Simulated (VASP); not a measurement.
# CsK3 (Fm-3m) in VASP: further runs

Runs on CsK3. Level: PBEsol. Tasks: single point.

All numbers are computed with VASP 6.6.1; they aren't measurements. Logs are shortened: lines on timing, memory, paths and dates and some standing lists are left out, and cuts for length are marked.

## Step 1: The cell of the first run

Symmetry: Fm-3m, No. 225, cubic system. The conventional cell has a = 10.631 Å, b = 10.631 Å, c = 10.631 Å, α = 90.00°, β = 90.00°, γ = 90.00°.

## Step 2: Single point, PBEsol

INCAR reads:

```
SYSTEM = CsK3
PREC = Accurate
ENCUT = 520
EDIFF = 1E-6
ISMEAR = 1
SIGMA = 0.15
LREAL = .False.
LASPH = .True.
NELM = 60
ALGO = Normal
ISIF = 2
LWAVE = .False.
LCHARG = .False.
GGA = PS
NBANDS = 26
```

KPOINTS reads:

```
regular mesh
0
Gamma
  4 4 4
  0 0 0
```

POSCAR reads:

```
CsK3
1.0
    0.0000000000      5.3154693583      5.3154693583
    5.3154693583      0.0000000000      5.3154693583
    5.3154693583      5.3154693583      0.0000000000
K Cs
3 1
Direct
    0.2500000000      0.2500000000      0.2500000000
    0.7500000000      0.7500000000      0.7500000000
    0.5000000000      0.5000000000      0.5000000000
    0.0000000000      0.0000000000      0.0000000000
```

Potentials or basis: VASP PAW PBE potentials, release 64 (K_sv, Cs_sv).

The run is started by

```bash
$ cat potpaw_PBE.64/K_sv/POTCAR potpaw_PBE.64/Cs_sv/POTCAR > POTCAR
$ mpirun -np 1 vasp_std > vasp.out
```

OUTCAR:

```text
SYSTEM = CsK3
   PREC = Accurate
   ENCUT = 520
   EDIFF = 1E-6
   ISMEAR = 1
   LREAL = .False.
   LASPH = .True.
   NELM = 60
   ISIF = 2
   GGA = PS

 ion  position               nearest neighbor table
   1  0.250  0.250  0.250-
   2  0.750  0.750  0.750-
   3  0.500  0.500  0.500-
   4  0.000  0.000  0.000-

  LATTYP: Found a face centered cubic cell.
 ALAT       =    10.6309387166

  Lattice vectors:

 A1 = (   0.0000000000,   5.3154693583,   5.3154693583)
 A2 = (   5.3154693583,   0.0000000000,   5.3154693583)
 A3 = (   5.3154693583,   5.3154693583,   0.0000000000)

Analysis of symmetry for initial positions (statically):
=====================================================================
 Subroutine PRICEL returns:
 Original cell was already a primitive cell.

 Routine SETGRP: Setting up the symmetry group for a
 face centered cubic supercell.

 Subroutine GETGRP returns: Found 48 space group operations
 (whereof 48 operations were pure point group operations)
 out of a pool of 48 trial point group operations.

The static configuration has the point symmetry O_h .

Analysis of symmetry for dynamics (positions and initial velocities):
=====================================================================
 Subroutine PRICEL returns:
 Original cell was already a primitive cell.

 Routine SETGRP: Setting up the symmetry group for a
 face centered cubic supercell.

 Subroutine GETGRP returns: Found 48 space group operations
 (whereof 48 operations were pure point group operations)
 out of a pool of 48 trial point group operations.

The dynamic configuration has the point symmetry O_h .

 Subroutine INISYM returns: Found 48 space group operations
 (whereof 48 operations are pure point group operations),
 and found     1 'primitive' translations

----------------------------------------------------------------------------------------

                                     Primitive cell

  volume of cell :     300.3688

  direct lattice vectors                    reciprocal lattice vectors
     0.000000000  5.315469358  5.315469358    -0.094065071  0.094065071  0.094065071
     5.315469358  0.000000000  5.315469358     0.094065071 -0.094065071  0.094065071
     5.315469358  5.315469358  0.000000000     0.094065071  0.094065071 -0.094065071

  length of vectors
     7.517208857  7.517208857  7.517208857     0.162925481  0.162925481  0.162925481

  position of ions in fractional coordinates (direct lattice)
     0.250000000  0.250000000  0.250000000
     0.750000000  0.750000000  0.750000000
     0.500000000  0.500000000  0.500000000
     0.000000000  0.000000000  0.000000000

  ion indices of the primitive-cell ions
   primitive index   ion index
                 1           1
                 2           2
                 3           3
                 4           4

----------------------------------------------------------------------------------------

 KPOINTS: regular mesh

Automatic generation of k-mesh.
 Grid dimensions read from file:
 generate k-points for:    4    4    4

 Generating k-lattice:

  Cartesian coordinates                     Fractional coordinates (reciprocal lattice)
    -0.023516268  0.023516268  0.023516268     0.250000000  0.000000000  0.000000000
     0.023516268 -0.023516268  0.023516268     0.000000000  0.250000000  0.000000000
     0.023516268  0.023516268 -0.023516268     0.000000000  0.000000000  0.250000000

  Length of vectors
     0.040731370  0.040731370  0.040731370

  Shift w.r.t. Gamma in fractional coordinates (k-lattice)
     0.000000000  0.000000000  0.000000000

 Subroutine IBZKPT returns following result:
 ===========================================

 Found      8 irreducible k-points:

 Following reciprocal coordinates:
            Coordinates               Weight
  0.000000  0.000000  0.000000      1.000000
  0.250000  0.000000  0.000000      8.000000
  0.500000  0.000000  0.000000      4.000000
  0.250000  0.250000  0.000000      6.000000
  0.500000  0.250000  0.000000     24.000000
 -0.250000  0.250000  0.000000     12.000000
  0.500000  0.500000  0.000000      3.000000
 -0.250000  0.500000  0.250000      6.000000
   k-points           NKPTS =      8   k-points in BZ     NKDIM =      8   number of bands    NBANDS=     26
   number of dos      NEDOS =    301   number of ions     NIONS =      4
   total plane-waves  NPLWV = 175616
   dimension x,y,z NGX =    56 NGY =   56 NGZ =   56
   dimension x,y,z NGXF=   112 NGYF=  112 NGZF=  112
   ions per type =               3   1
   NGX,Y,Z   is equivalent  to a cutoff of  12.38, 12.38, 12.38 a.u.
   NGXF,Y,Z  is equivalent  to a cutoff of  24.77, 24.77, 24.77 a.u.
 SYSTEM =  CsK3
   PREC   = accura    normal or accurate (medium, high low for compatibility)
   ISTART =      0    job   : 0-new  1-cont  2-samecut
   ICHARG =      2    charge: 1-file 2-atom 10-const
   ISPIN  =      1    spin polarized calculation?
   LNONCOLLINEAR =      F non collinear calculations
   LSORBIT =      F    spin-orbit coupling
   LASPH  =      T    aspherical Exc in radial PAW
   ENCUT  =  520.0 eV  38.22 Ry    6.18 a.u.  13.98 13.98 13.98*2*pi/ulx,y,z
   NELM   =     60;   NELMIN=  2; NELMDL= -5     # of ELM steps
   EDIFF  = 0.1E-05   stopping-criterion for ELM
   LREAL  =      F    real-space projection
[... 7 lines left out ...]
   TEBEG  =    0.0;   TEEND  =   0.0 temperature during run
   PSTRESS=    0.0 pullay stress
   NELECT =      36.0000    total number of electrons
   NUPDOWN=      -1.0000    fix difference up-down
   EMIN   =  10.00;   EMAX   =-10.00  energy-range for DOS
   EFERMI =   0.00;   METHOD = LEGACY
   ISMEAR =     1;   SIGMA  =   0.15  broadening in eV -4-tet -1-fermi 0-gaus
   EFERMI_NEDOS =   21; number of points for ismear=-14 and -15
   IALGO  =     38    algorithm
   IMIX   =      4    mixing-type and parameters
     AMIX     =   0.40;   BMIX     =  1.00
     AMIX_MAG =   1.60;   BMIX_MAG =  1.00
  volume/ion in A,a.u.               =      75.09       506.75
  Fermi-wavevector in a.u.,A,eV,Ry     =   0.807156  1.525303  8.864203  0.651501
  Thomas-Fermi vector in A             =   1.915722
   LORBIT       =      0    0 simple, 1 ext, 2 COOP (PROOUT), +10 PAW based schemes
   GGA     = PS    functional components
   LHFCALC =     F    Hartree Fock is set to
   AEXX    =    0.0000 exact exchange contribution
   IVDW    =     0    specifies the selected vdW correction
   LEPSILON=     F    determine dielectric tensor
   LRPA    =     F    only Hartree local field effects (RPA)
 non-spin polarized calculation
 Methfessel and Paxton  Order N= 1 SIGMA  =   0.15
  energy-cutoff  :      520.00
  volume of cell :      300.37
 maximum number of plane-waves:      8144
   NGX = 27   NGY = 27   NGZ = 27

 number of electron      36.0000006 magnetization

 Free energy of the ion-electron system (eV)
  ---------------------------------------------------
  ext. energy  EPLUGINS =         0.00000000
  ---------------------------------------------------
  free energy    TOTEN  =        -4.29135956 eV

  energy without entropy =       -4.28945168  energy(sigma->0) =       -4.29072360

 E-fermi :   0.2615     XC(G=0):  -5.9187

 val. band max:        0.1956822696   @ k =  -0.2500   0.2500   0.0000
 cond. band min:       0.2709000618   @ k =  -0.2500   0.2500   0.0000
 fundamental gap:      0.0752177921
 Fermi energy:         0.2614776804

 k-point     1 :       0.0000    0.0000    0.0000
  band No.  band energies     occupation
      1     -31.7538      2.00000
      2     -31.7531      2.00000
      3     -31.6741      2.00000
      4     -23.3575      2.00000
      5     -15.3039      2.00000
      6     -15.3039      2.00000
[... 18 lines left out ...]
     25       1.9293     -0.00000
     26       3.0547     -0.00000

 k-point     2 :       0.2500    0.0000    0.0000
  band No.  band energies     occupation
      1     -31.7536      2.00000
      2     -31.7532      2.00000
      3     -31.6742      2.00000
      4     -23.3575      2.00000
      5     -15.3054      2.00000
      6     -15.3042      2.00000
[... 18 lines left out ...]
     25       2.1936     -0.00000
     26       2.9153     -0.00000

 k-point     3 :       0.5000    0.0000    0.0000
  band No.  band energies     occupation
      1     -31.7534      2.00000
      2     -31.7534      2.00000
      3     -31.6742      2.00000
      4     -23.3575      2.00000
      5     -15.3045      2.00000
      6     -15.3045      2.00000
[... 18 lines left out ...]
     25       2.4097     -0.00000
     26       2.4097     -0.00000

 k-point     4 :       0.2500    0.2500    0.0000
  band No.  band energies     occupation
      1     -31.7536      2.00000
      2     -31.7532      2.00000
      3     -31.6742      2.00000
      4     -23.3575      2.00000
      5     -15.3079      2.00000
      6     -15.3079      2.00000
[... 18 lines left out ...]
     25       2.3673     -0.00000
     26       3.5348      0.00000

 k-point     5 :       0.5000    0.2500    0.0000
  band No.  band energies     occupation
      1     -31.7535      2.00000
      2     -31.7533      2.00000
      3     -31.6742      2.00000
      4     -23.3575      2.00000
      5     -15.3085      2.00000
      6     -15.3079      2.00000
[... 18 lines left out ...]
     25       2.6141     -0.00000
     26       2.8857     -0.00000

 k-point     6 :      -0.2500    0.2500    0.0000
  band No.  band energies     occupation
      1     -31.7535      2.00000
      2     -31.7533      2.00000
      3     -31.6742      2.00000
      4     -23.3575      2.00000
      5     -15.3080      2.00000
      6     -15.3051      2.00000
[... 18 lines left out ...]
     25       2.4406     -0.00000
     26       2.8163     -0.00000

 k-point     7 :       0.5000    0.5000    0.0000
  band No.  band energies     occupation
      1     -31.7535      2.00000
      2     -31.7533      2.00000
      3     -31.6742      2.00000
      4     -23.3575      2.00000
      5     -15.3109      2.00000
      6     -15.3109      2.00000
[... 18 lines left out ...]
     25       2.6793     -0.00000
     26       2.9392     -0.00000

 k-point     8 :      -0.2500    0.5000    0.2500
  band No.  band energies     occupation
      1     -31.7534      2.00000
      2     -31.7534      2.00000
      3     -31.6742      2.00000
      4     -23.3575      2.00000
      5     -15.3109      2.00000
      6     -15.3057      2.00000
[... 18 lines left out ...]
     25       2.6914     -0.00000
     26       3.2887      0.00000

------------------------ aborting loop because EDIFF is reached ----------------------------------------

  FORCE on cell =-STRESS in cart. coord.  units (eV):
  Direction    XX          YY          ZZ          XY          YZ          ZX
  --------------------------------------------------------------------------------------
  -------------------------------------------------------------------------------------
  Total        0.3793737      0.3793737      0.3793737      0.0000000      0.0000000     -0.0000000
  in kB        2.0235921      2.0235921      2.0235921      0.0000000      0.0000000     -0.0000000
  external PRESSURE =       2.0235921 kB  Pullay stress =       0.0000000 kB

 VOLUME and BASIS-vectors are now :
 -----------------------------------------------------------------------------
  energy-cutoff  :      520.00
  volume of cell :      300.37
      direct lattice vectors                 reciprocal lattice vectors
     0.000000000  5.315469358  5.315469358    -0.094065071  0.094065071  0.094065071
     5.315469358  0.000000000  5.315469358     0.094065071 -0.094065071  0.094065071
     5.315469358  5.315469358  0.000000000     0.094065071  0.094065071 -0.094065071

 POSITION                                       TOTAL-FORCE (eV/Angst)
 -----------------------------------------------------------------------------------
      2.65773      2.65773      2.65773        -0.000000     -0.000000      0.000000
      7.97320      7.97320      7.97320         0.000000      0.000000      0.000000
      5.31547      5.31547      5.31547        -0.000000     -0.000000     -0.000000
      0.00000      0.00000      0.00000        -0.000000     -0.000000     -0.000000
 -----------------------------------------------------------------------------------
    total drift:                                0.000000      0.000000      0.000000

  FREE ENERGIE OF THE ION-ELECTRON SYSTEM (eV)
  ---------------------------------------------------
  free  energy   TOTEN  =        -4.2913595600 eV

  energy  without entropy=       -4.2894516817  energy(sigma->0) =       -4.29072360
```

It took 2.1 min on 1 thread of AMD EPYC 7R43 (Zen 3), shared host; peak memory 0.38 GiB.

What came out:

| Quantity | Value |
| --- | --- |
| Free energy | -4.2914 eV |
| Pressure | 0.2 GPa |
| Band gap on the k mesh | zero (bands 18 and 19 overlap by 1.35 eV) |

Caveat: the PAW data sets were made with another functional, which shifts forces and pressure a little; spin-orbit coupling is left out, which moves the levels of the heavy elements.

## Step 3: Single point, PBEsol

This run uses another cell than the first one, of 78.51 Å³/atom.

INCAR reads:

```
SYSTEM = CsK3
PREC     = Accurate       ! precision mode
ENCUT    = 520            ! plane-wave cutoff, eV
EDIFF    = 1E-6           ! SCF threshold, eV
ISMEAR   = 1              ! smearing method
SIGMA    = 0.15           ! smearing width, eV
LREAL    = .False.        ! projectors in reciprocal space
LASPH    = .True.         ! aspherical terms in the spheres
NELM     = 100            ! most SCF steps
ALGO     = Normal         ! electronic algorithm
ISIF     = 2              ! what is computed and relaxed
LWAVE    = .False.        ! write WAVECAR
LCHARG   = .True.         ! write CHGCAR
GGA      = PS             ! functional
LELF     = .True.         ! ELF
LVHAR    = .True.       
NBANDS   = 26             ! bands
```

KPOINTS is that of step 2.

POSCAR reads:

```
CsK3
1.0
    0.0000000000      5.3948164200      5.3948164200
    5.3948164200      0.0000000000      5.3948164200
    5.3948164200      5.3948164200      0.0000000000
K Cs
3 1
Direct
    0.2500000000      0.2500000000      0.2500000000
    0.7500000000      0.7500000000      0.7500000000
    0.5000000000      0.5000000000      0.5000000000
    0.0000000000      0.0000000000      0.0000000000
```

Potentials or basis: VASP PAW PBE potentials, release 64 (K_sv, Cs_sv).

The run is started by

```bash
$ cat potpaw_PBE.64/K_sv/POTCAR potpaw_PBE.64/Cs_sv/POTCAR > POTCAR
$ mpirun -np 1 vasp_std > vasp.out
```

Wall time 3.1 min (1 thread of AMD EPYC 7R43 (Zen 3), shared host); peak memory 0.44 GiB.

The run converged. Its results:

| Quantity | Value |
| --- | --- |
| Free energy | -4.3027 eV |
| Pressure | 0.0 GPa |
| Band gap on the k mesh | zero (bands 18 and 19 overlap by 1.35 eV) |

Levels at points of the mesh, in eV from the Fermi level:
```
           k point  band 14  band 15  band 16  band 17  band 18  band 19  band 20  band 21  band 22  band 23
(0.00, 0.00, 0.00)   -10.44   -10.44   -10.44    -2.08     1.02     1.02     1.02     1.26     1.26     1.64
(0.50, 0.00, 0.00)   -10.45   -10.44   -10.44    -0.99    -0.94     0.86     0.86     1.44     1.44     1.59
(0.50, 0.50, 0.00)   -10.45   -10.44   -10.44    -0.70    -0.58     0.11     0.51     0.80     0.80     2.19
```

Caveat: the PAW data sets were made with another functional, which shifts forces and pressure a little; spin-orbit coupling is left out, which moves the levels of the heavy elements.

## Step 4: Single point, PBEsol

This run uses another cell than the first one, of 81.92 Å³/atom.

INCAR reads:

```
ALGO     = Normal         # electronic algorithm
EDIFF    = 1E-6           # SCF threshold, eV
ENCUT    = 520            # plane-wave cutoff, eV
GGA      = PS             # functional
ISIF     = 2              # what is computed and relaxed
ISMEAR   = 1              # smearing method
LASPH    = True           # aspherical terms in the spheres
LCHARG   = True           # write CHGCAR
LELF     = True           # ELF
LREAL    = False          # projectors in reciprocal space
LVHAR    = True         
LWAVE    = False          # write WAVECAR
NBANDS   = 26             # bands
NELM     = 60             # most SCF steps
PREC     = Accurate       # precision mode
SIGMA    = 0.15           # smearing width, eV
```

KPOINTS reads:

```
k-points
0
Gamma
  4 4 4
```

POSCAR reads:

```
CsK3
1.0
    0.0000000000      5.4718956398      5.4718956398
    5.4718956398      0.0000000000      5.4718956398
    5.4718956398      5.4718956398      0.0000000000
K Cs
3 1
Direct
    0.2500000000      0.2500000000      0.2500000000
    0.7500000000      0.7500000000      0.7500000000
    0.5000000000      0.5000000000      0.5000000000
    0.0000000000      0.0000000000      0.0000000000
```

The run is started by

```bash
$ cat potpaw_PBE.64/K_sv/POTCAR potpaw_PBE.64/Cs_sv/POTCAR > POTCAR
$ mpirun -np 1 vasp_std > vasp.out
```

Run time: 3.2 min. Hardware: 1 thread of AMD EPYC 7R43 (Zen 3), shared host; peak memory 0.44 GiB.

It converged, with:

```yaml
Free_energy: -4.3015 eV
Pressure: -0.1 GPa
Band_gap_on_the_k_mesh: zero (bands 18 and 19 overlap by 1.35 eV)
```

Levels at points of the mesh, in eV from the Fermi level:
```tsv
k point	band 15	band 16	band 17	band 18	band 19	band 20	band 21	band 22
(0.00, 0.00, 0.00)	-10.46	-10.46	-2.03	1.02	1.02	1.02	1.29	1.29
(0.50, 0.00, 0.00)	-10.46	-10.46	-0.96	-0.93	0.86	0.86	1.42	1.42
(0.50, 0.50, 0.00)	-10.46	-10.46	-0.68	-0.57	0.13	0.51	0.77	0.77
```

Caveat: the PAW data sets were made with another functional, which shifts forces and pressure a little; spin-orbit coupling is left out, which moves the levels of the heavy elements.

## Step 5: Single point, PBEsol

This run uses another cell than the first one, of 85.33 Å³/atom.

INCAR reads:

```
SYSTEM = CsK3
ALGO = Normal
EDIFF = 1E-6
ENCUT = 520
GGA = PS
ISIF = 2
ISMEAR = 1
LASPH = .True.
LCHARG = .False.
LREAL = .False.
LWAVE = .False.
NBANDS = 26
NELM = 60
PREC = Accurate
SIGMA = 0.15
```

KPOINTS reads:

```
k-points
0
Gamma
  4 4 4
  0 0 0
```

POSCAR reads:

```
CsK3
1.0
    0.0000000000      5.5468624300      5.5468624300
    5.5468624300      0.0000000000      5.5468624300
    5.5468624300      5.5468624300      0.0000000000
K Cs
3 1
Direct
    0.2500000000      0.2500000000      0.2500000000
    0.7500000000      0.7500000000      0.7500000000
    0.5000000000      0.5000000000      0.5000000000
    0.0000000000      0.0000000000      0.0000000000
```

The run is started by

```bash
$ cat potpaw_PBE.64/K_sv/POTCAR potpaw_PBE.64/Cs_sv/POTCAR > POTCAR
$ mpirun -np 1 vasp_std > vasp.out
```

Run time: 3.6 min. Hardware: 1 thread of AMD EPYC 7R43 (Zen 3), shared host; peak memory 0.44 GiB.

Results (log left out):

- Free energy: -4.2900 eV
- Pressure: -0.2 GPa
- Band gap on the k mesh: zero (bands 18 and 19 overlap by 1.35 eV)

Levels at points of the mesh, in eV from the Fermi level:
| k point | band 16 | band 17 | band 18 | band 19 | band 20 | band 21 |
| --- | --- | --- | --- | --- | --- | --- |
| (0.00, 0.00, 0.00) | -10.47 | -1.97 | 1.02 | 1.02 | 1.02 | 1.32 |
| (0.50, 0.00, 0.00) | -10.47 | -0.94 | -0.91 | 0.87 | 0.87 | 1.39 |
| (0.50, 0.50, 0.00) | -10.47 | -0.66 | -0.57 | 0.14 | 0.51 | 0.74 |

Caveat: the PAW data sets were made with another functional, which shifts forces and pressure a little; spin-orbit coupling is left out, which moves the levels of the heavy elements.

(Part 1 of 2 ends here.)

The gap in the log of VASP goes by the Fermi energy; the results here count the filled bands.